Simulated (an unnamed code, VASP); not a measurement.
# CdS (Hawleyite): VASP beside the unnamed code

Aim: how closely do two programs agree when they are given the same cell, functional and k mesh? The structure shown is the end of the unnamed-code relaxation below.

Method: plane waves, with VASP 6.6.1 beside it; HSE06, in the unnamed code.

**1. The starting structure**

Symmetry: F-43m, No. 216, cubic system. The conventional cell has a = 5.887 Å, b = 5.887 Å, c = 5.887 Å, α = 90.00°, β = 90.00°, γ = 90.00°. Nearest to Cd lie 4 S at 2.55 Å. S has 4 Cd at 2.55 Å nearest. Farther neighbours and most contacts between anions are not listed.

**2. The unnamed code: relaxation, HSE06**

The unnamed code runs on its PAW soft_1 files.

This run makes the geometry at which the two programs are then compared.

Input file input.yaml:

```yaml
crystal:
  lattice:
    - [0.0, 2.9634375802, 2.9634375802]
    - [2.9634375802, 0.0, 2.9634375802]
    - [2.9634375802, 2.9634375802, 0.0]
  atoms:
    - { symbol: Cd, position: [0.0, 0.0, 0.0] }
    - { symbol: S, position: [0.25, 0.25, 0.25] }
kpoints:
  mp_grid: { grid: [6, 6, 6] }
hamiltonian:
  xc: hse06
  pseudopotentials: { kind: paw, paw: { folder: soft_1 } }
scf:
  occupations: { method: fixed }
output:
  forces: true
  stress: true
  eigenvalues: true
relax:
  adjacent_minimum: "off"
  f_tol: 0.001
  max_steps: 60
  cell: { stress_tol: 0.01 }
```

Started as:

```sh
> dft run input.yaml --threads 4 --pin off --max-ram 15360MiB --backend cpu --events-out ev --progress --plain --runs-dir out
```

Numbers of over 12 decimals in the logs are rounded to 6 here.

Log:

```text
Engine: dft, aarch64-unknown-linux-gnu
Pseudopotentials: kind: paw
Pseudopotential: Cd, paw, valence charge 20, recommended cutoff 420 eV (normal), soft_1/Cd.paw
Pseudopotential: S, paw, valence charge 6, recommended cutoff 420 eV (normal), soft_1/S.paw
Functional definition: HSE06
  parameter a = 0.25
  parameter omega = 0.11/bohr
  exchange = pbe_x - a*pbe_x_sr(omega) + a*exact_x_sr(omega)
  correlation = pbe_c
davidson cushion auto → on  (no smearing: the cushion is to keep the highest requested band from converging to the state above it; pin scf.eigensolver.cushion to override)
Crystal: 2 atoms, lattice volume = 52.050 Å³
Basis set: ecut = 420 eV, 965 PW (Γ), exchange–correlation on 60×60×60 points (8 copies of the dense FFT grid, shifted against one another)
Bands: 17, of which v1, the nominal top of the filled ones, is band 13 counted from 1 (12 counted from 0)
Symmetry: 24 space group operations
Space group: F-43m (ITA 216), of the structure as read, at distance tolerance 3.7e-5 Å
k-points: 16 of 216 (time reversal used)
Non-local potential: Cd, projectors of the file, l = 0: 3, l = 1: 2, l = 2: 2, l = 3: 1
Non-local potential: S, projectors of the file, l = 0: 2, l = 1: 2, l = 2: 1
PAW form: soft (Blöchl's): semilocal exchange-correlation on the pseudo side does not see the compensation charge
PAW frozen core: Cd, regenerated for the run's functional, and the local potential with it (the file was generated under x = pbe(κ = 0.804, μ = 0.219515), c = pbe(β = 0.066725))
PAW frozen core: S, regenerated for the run's functional, and the local potential with it (the file was generated under x = pbe(κ = 0.804, μ = 0.219515), c = pbe(β = 0.066725))
PAW one-centre angular grid: Cd, 590 points (default); XC on 64 Gauss nodes
PAW one-centre angular grid: S, 110 points (default); XC on 64 Gauss nodes
Initial density: superposition of atomic densities (chi_scale 0.1, normalization cell, long waves kept (reshape's long-wave potential 0.00 eV rms))
Initial wavefunctions: pseudopotential atomic-orbital guess
Functional: x = pbe(κ = 0.804, μ = 0.219515), c = pbe(β = 0.066725), warm-up for x = pbe(κ = 0.804, μ = 0.219515) + 0.25 (exact − pbe) at short range (hse, ω = 0.207870 Å⁻¹), c = pbe(β = 0.066725); HSE06 as pw.x's `hse` composes it (authors' and Libxc's form: `xc: wpbeh`)
SCF iter   1: F=—  HF=-9157.937966 eV  |F-HF|=—  |Δ(HF+E_count)|=         —  Δρ=2.72e-2  dr2=3.39e-1  ethr=1.00e-1  ⟨swp⟩=6.3  Hψ=887  notcnv=0
preconditioner: auto → none  [insulator: Δε(μ)=1.241 eV  Ē_g=12.398 eV  n_scr=14 (ndim 8)  ℏωp=21.8 eV  f_vac=0.091]
SCF iter   2: F=—  HF=-9157.895802 eV  |F-HF|=—  |Δ(HF+E_count)|=   4.22e-2  Δρ=1.23e-2  dr2=4.04e-2  ethr=1.30e-3  ⟨swp⟩=3.5  Hψ=821  notcnv=0
SCF iter   3: F=—  HF=-9157.895578 eV  |F-HF|=—  |Δ(HF+E_count)|=   2.23e-4  Δρ=5.36e-3  dr2=7.98e-3  ethr=1.55e-4  ⟨swp⟩=2.7  Hψ=625  notcnv=0
iter 4 solved again at ethr=1.61e-7 eV; its pass at ethr=3.07e-5 eV (dr2=4.17e-5 eV) is discarded
SCF iter   4: F=-9157.896697 eV  HF=-9157.896725 eV  |F-HF|=2.80e-5  |Δ(HF+E_count)|=   1.15e-3  Δρ=4.88e-4  dr2=6.65e-5  ethr=1.61e-7  ⟨swp⟩=4.1  Hψ=1598  notcnv=0
eigensolver tolerance schedule calibrated: the retry pair's looser diagonalisation under-reported the residual by θ = 0.37 (0.16/decade); ethr = c·dr2/N_el runs at the constant in force after the calibration composes with the one it found (an armed cap, an earlier calibration), c = 3.8e-2
SCF 1 stopped early in 4 iterations: F = -9157.896697 eV  dr2 = 6.65e-5
  greatest PAW one-centre occupation: 1.000 electrons in one spin orbital (limit 2), on the Cd atom at site 0 (counted from 0), in its partial waves of l = 0
Initial density: handed on by an earlier stage of this run
Initial wavefunctions: those handed on with the density
Functional: x = pbe(κ = 0.804, μ = 0.219515) + 0.25 (exact − pbe) at short range (hse, ω = 0.207870 Å⁻¹), c = pbe(β = 0.066725); HSE06 as pw.x's `hse` composes it (authors' and Libxc's form: `xc: wpbeh`)
Exchange kernel: α = 0.2500, screened, ω = 0.2079 Å⁻¹, Wigner–Seitz truncation, v(0) = 1046.7857 eV·Å³, q-mesh 6×6×6, nearest image of the exchange supercell L = 25.15 Å, pair-density grid 18×18×18, without the augmentation charges, whose exchange is taken in its separable form by FFT convolution over the k-point mesh (sized by the pseudopotential files, 24×24×24 at the most), smooth part of the exact exchange by density-matrix convolution
Frozen-core exchange: fock
SCF iter   1: F=—  HF=-9162.256416 eV  |F-HF|=—  |Δ(HF+E_count)|=         —  Δρ=6.67e-3  dr2=1.88e-2  ethr=2.56e-6  ⟨swp⟩=6.4  Hψ=1354  notcnv=0
preconditioner: auto → none  [insulator: Δε(μ)=1.996 eV  Ē_g=14.194 eV  n_scr=14 (ndim 8)  ℏωp=21.8 eV  f_vac=0.138]
[...]
Frozen-core exchange: fock
SCF iter   1: F=—  HF=-9162.262952 eV  |F-HF|=—  |Δ(HF+E_count)|=         —  Δρ=5.42e-7  dr2=1.35e-10  ethr=3.26e-11  ⟨swp⟩=2.0  Hψ=608  notcnv=0
preconditioner: auto → none  [insulator: Δε(μ)=2.094 eV  Ē_g=14.218 eV  n_scr=14 (ndim 8)  ℏωp=22.1 eV  f_vac=0.140]
SCF iter   2: F=—  HF=-9162.262952 eV  |F-HF|=—  |Δ(HF+E_count)|=  2.73e-11  Δρ=9.45e-8  dr2=1.20e-12  ethr=1.00e-12  ⟨swp⟩=3.0  Hψ=688  notcnv=0
[...]
SCF iter   5: F=-9162.262330 eV  HF=-9162.262330 eV  |F-HF|=1.33e-10  |Δ(HF+E_count)|=   5.72e-8  Δρ=6.88e-7  dr2=6.92e-10  ethr=1.00e-12  ⟨swp⟩=2.4  Hψ=1667  notcnv=0
SCF 13 stopped early in 5 iterations: F = -9162.262330 eV  dr2 = 6.92e-10
hybrid outer 1: dexx = +1.830e-6 eV, tail = 8.83e-9 eV
Exchange kernel: α = 0.2500, screened, ω = 0.2079 Å⁻¹, Wigner–Seitz truncation, v(0) = 1046.7691 eV·Å³, q-mesh 6×6×6, nearest image of the exchange supercell L = 24.98 Å, pair-density grid 18×18×18, without the augmentation charges, whose exchange is taken in its separable form by FFT convolution over the k-point mesh (sized by the pseudopotential files, 24×24×24 at the most), smooth part of the exact exchange by density-matrix convolution
Frozen-core exchange: fock
SCF iter   1: F=—  HF=-9162.262330 eV  |F-HF|=—  |Δ(HF+E_count)|=         —  Δρ=2.31e-6  dr2=1.71e-9  ethr=1.70e-10  ⟨swp⟩=7.4  Hψ=915  notcnv=0
SCF iter   2: F=—  HF=-9162.262330 eV  |F-HF|=—  |Δ(HF+E_count)|=  7.35e-10  Δρ=2.38e-7  dr2=2.37e-11  ethr=6.55e-12  ⟨swp⟩=3.0  Hψ=713  notcnv=0
SCF iter   3: F=—  HF=-9162.262330 eV  |F-HF|=—  |Δ(HF+E_count)|=  9.82e-11  Δρ=1.63e-7  dr2=1.34e-11  ethr=1.34e-12 (applied; sched 1.00e-12)  ⟨swp⟩=7.2  Hψ=838  notcnv=0
SCF iter   4: F=-9162.262330 eV  HF=-9162.262330 eV  |F-HF|=1.82e-12  |Δ(HF+E_count)|=  5.46e-12  Δρ=1.10e-8  dr2=2.40e-13  ethr=1.00e-12  ⟨swp⟩=2.0  Hψ=608  notcnv=0
SCF 14 converged in 4 iterations: F = -9162.262330 eV  dr2 = 2.40e-13
  Residual-converged pass: ⟨swp⟩=4.0  Hψ=863  notcnv=0  max |occ|·‖R‖ = 9.6e-9 eV (tolerance 1.0e-8 eV)  dr2=2.71e-13  dr2_onsite=3.30e-14  max |Δocc| = 0.0e0
hybrid outer 2: dexx = +1.484e-10 eV, tail = 1.19e-11 eV, Δε = 4.96e-5 eV (about 1.99e-6 eV left of the loop's levels)
Exchange kernel: α = 0.2500, screened, ω = 0.2079 Å⁻¹, Wigner–Seitz truncation, v(0) = 1046.7691 eV·Å³, q-mesh 6×6×6, nearest image of the exchange supercell L = 24.98 Å, pair-density grid 18×18×18, without the augmentation charges, whose exchange is taken in its separable form by FFT convolution over the k-point mesh (sized by the pseudopotential files, 24×24×24 at the most), smooth part of the exact exchange by density-matrix convolution
Frozen-core exchange: fock
SCF iter   1: F=—  HF=-9162.262330 eV  |F-HF|=—  |Δ(HF+E_count)|=         —  Δρ=4.32e-8  dr2=8.66e-13  ethr=1.32e-12 (applied; sched 1.00e-12)  ⟨swp⟩=6.8  Hψ=810  notcnv=0
SCF iter   2: F=-9162.262330 eV  HF=-9162.262330 eV  |F-HF|=0.00e0  |Δ(HF+E_count)|=  1.82e-12  Δρ=9.74e-9  dr2=1.96e-14  ethr=1.00e-12  ⟨swp⟩=2.0  Hψ=608  notcnv=0
SCF 15 converged in 2 iterations: F = -9162.262330 eV  dr2 = 1.96e-14
  Residual-converged pass: ⟨swp⟩=3.1  Hψ=687  notcnv=0  max |occ|·‖R‖ = 9.7e-9 eV (tolerance 1.0e-8 eV)  dr2=1.81e-14  dr2_onsite=1.34e-14  max |Δocc| = 0.0e0
hybrid outer 3: dexx = +8.527e-14 eV, tail = 7.48e-14 eV, Δε = 1.17e-6 eV (about 1.72e-7 eV left of the loop's levels), ΔF = 2.78e-17 eV/Å (tail 1.56e-6)
relax step   4: F+E_penalty+E_count = -9162.26233038 eV  Δ(F+E_penalty+E_count) = +6.214e-4 eV  max|allowed force component| = 5.609e-17 eV/Å  Δτ_max = 0.0000 Å  P = -0.005 GPa  Ω = 51.001 Å³  stress off target by 4.60e-3 GPa  SCF on the basis re-selected at this cell (its energy is not comparable with the rows above)  (11 SCF iters)
basis re-selected at this cell: Δ(F+E_penalty+E_count) = +6.214e-4 eV, ΔP = -0.001 GPa vs the last step (what re-selecting the basis moved, of the pressure what is left beyond the Pulay correction that the steps carried, after the strain that the cell walked since its last selection, with what the two solves' SCF thresholds leave and, on support functions, any second-order correction that the steps lacked; it is no m [...]
hybrid SCF converged: 3 outer / 11 inner (+0 warm-up), last move |dexx| = 8.53e-14 eV, tail = 7.48e-14 eV
Stability not checked: this state was not tested for a lower state beside it, because the functional holds exact exchange (a hybrid, or Hartree-Fock), whose exchange loop this test does not read (fock_operator; see scf.lower_state_search)
Free energy (F): -9162.262330 eV
Frozen-core exchange: fock
Harris-Foulkes:  -9162.262330 eV  (|F-HF|=0.00e0)
Internal energy: -9162.262330 eV  (E = F + TS)
E sigma→0 (E₀):  -9162.262330 eV
Fermi energy:    5.887188 eV
--- Per-component energies (eV) ---
  E_band       = -578.283488
  E_kinetic    = 546.076246
  E_local      = -4082.334919  (includes V_loc(G=0)·N_el)
  E_nonlocal   = 154.153358
  E_hartree    = 1859.315505
  E_xc         = -196.582715
  E_vxc        = -221.812158  (∫ρ·V_xc dr)
  E_exx        = -99.620576  (= α·E_x^exact, valence–valence)
  E_paw        = -4662.314016  (= ΣΔE_a)
  E_vpaw       = -493.756239  (= ΣTr[D̂ρ^β])
  E_aug_tail   = 0.000362  (compensation charges beyond the density's cutoff)
  E_ewald      = -2680.260217
  E_core_change = -0.695359  (= ΣΔE_core)
  E_smearing   = -0.000000  (= −TS)
  E_closure    = 0.000000  (closes the sum)
  Σ components = -9162.262330   (vs F -9162.262330, Δ=-1.82e-12)
--- Forces (eV/Å), atoms counted from 1 ---
  atom   1  Cd    -0.00000000    -0.00000000    -0.00000000
  atom   2  S      0.00000000     0.00000000     0.00000000
  max |Σ_I F_I| component: 8.21e-17 eV/Å
--- Stress (GPa, compression-positive) ---
       -0.004598       0.000000       0.000000
       -0.000000      -0.004598       0.000000
        0.000000       0.000000      -0.004598
  P = ⅓ Tr σ = -0.0046 GPa (-0.046 kbar)
--- Band table (eV; the first three rows and the last of 16) ---
  k-point 0: bands = [... 9 lower, -2.4618, 5.8872, 5.8872, 5.8872, 7.9816, 13.5906, 13.5906, 13.5906]
  k-point 1: bands = [... 9 lower, -2.4626, 4.3925, 5.6795, 5.6795, 9.1320, 13.2062, 13.9185, 13.9185]
  k-point 2: bands = [... 9 lower, -2.4171, 2.3754, 5.2996, 5.2996, 9.9014, 13.7086, 14.1284, 14.1284]
  k-point 15: bands = [... 9 lower, -1.8558, 1.8829, 3.7027, 3.7065, 11.5825, 12.1511, 15.2371, 15.3618]
--- Relaxed structure (3 steps of the walk, 3 accepted, 1 SCFs on fresh bases) ---
  F+E_penalty+E_count = -9162.26233038 eV   max|allowed force component| = 5.609e-17 eV/Å   (the final SCF, on the basis selected at the relaxed cell)
  cell:  # Å, volume = 51.0009 Å³
    - [0, 2.943400, 2.943400]
    - [2.943400, 0, 2.943400]
    - [2.943400, 2.943400, 0]
  atoms:
    - { symbol: Cd, position: [0, 0, 0] }
    - { symbol: S, position: [0.25, 0.25, 0.25] }
```

It took 34 s on 4 threads of Arm Neoverse V2, shared host; peak memory 1.6 GiB.

The column dr2 measures how far the density is from self-consistency, as an energy; F and HF (Harris–Foulkes) agree once it is small.

(Part 1 of 2 ends here.)

[Lines on the potential files, build, host, timing and source positions are cut from VASP's logs without a mark.]

[Logs are printed without paths, hosts, clocks, repeated set-up lines and the standing remarks that a program may print on its own settings, such as how far it seeks lower states.]

[Hosts, paths, dates, database ids (printed as entryN), source tags and the programs' standing remarks are cut or masked in the printed files.]

[VASP runs that did not converge can be left out without a line of their own.]
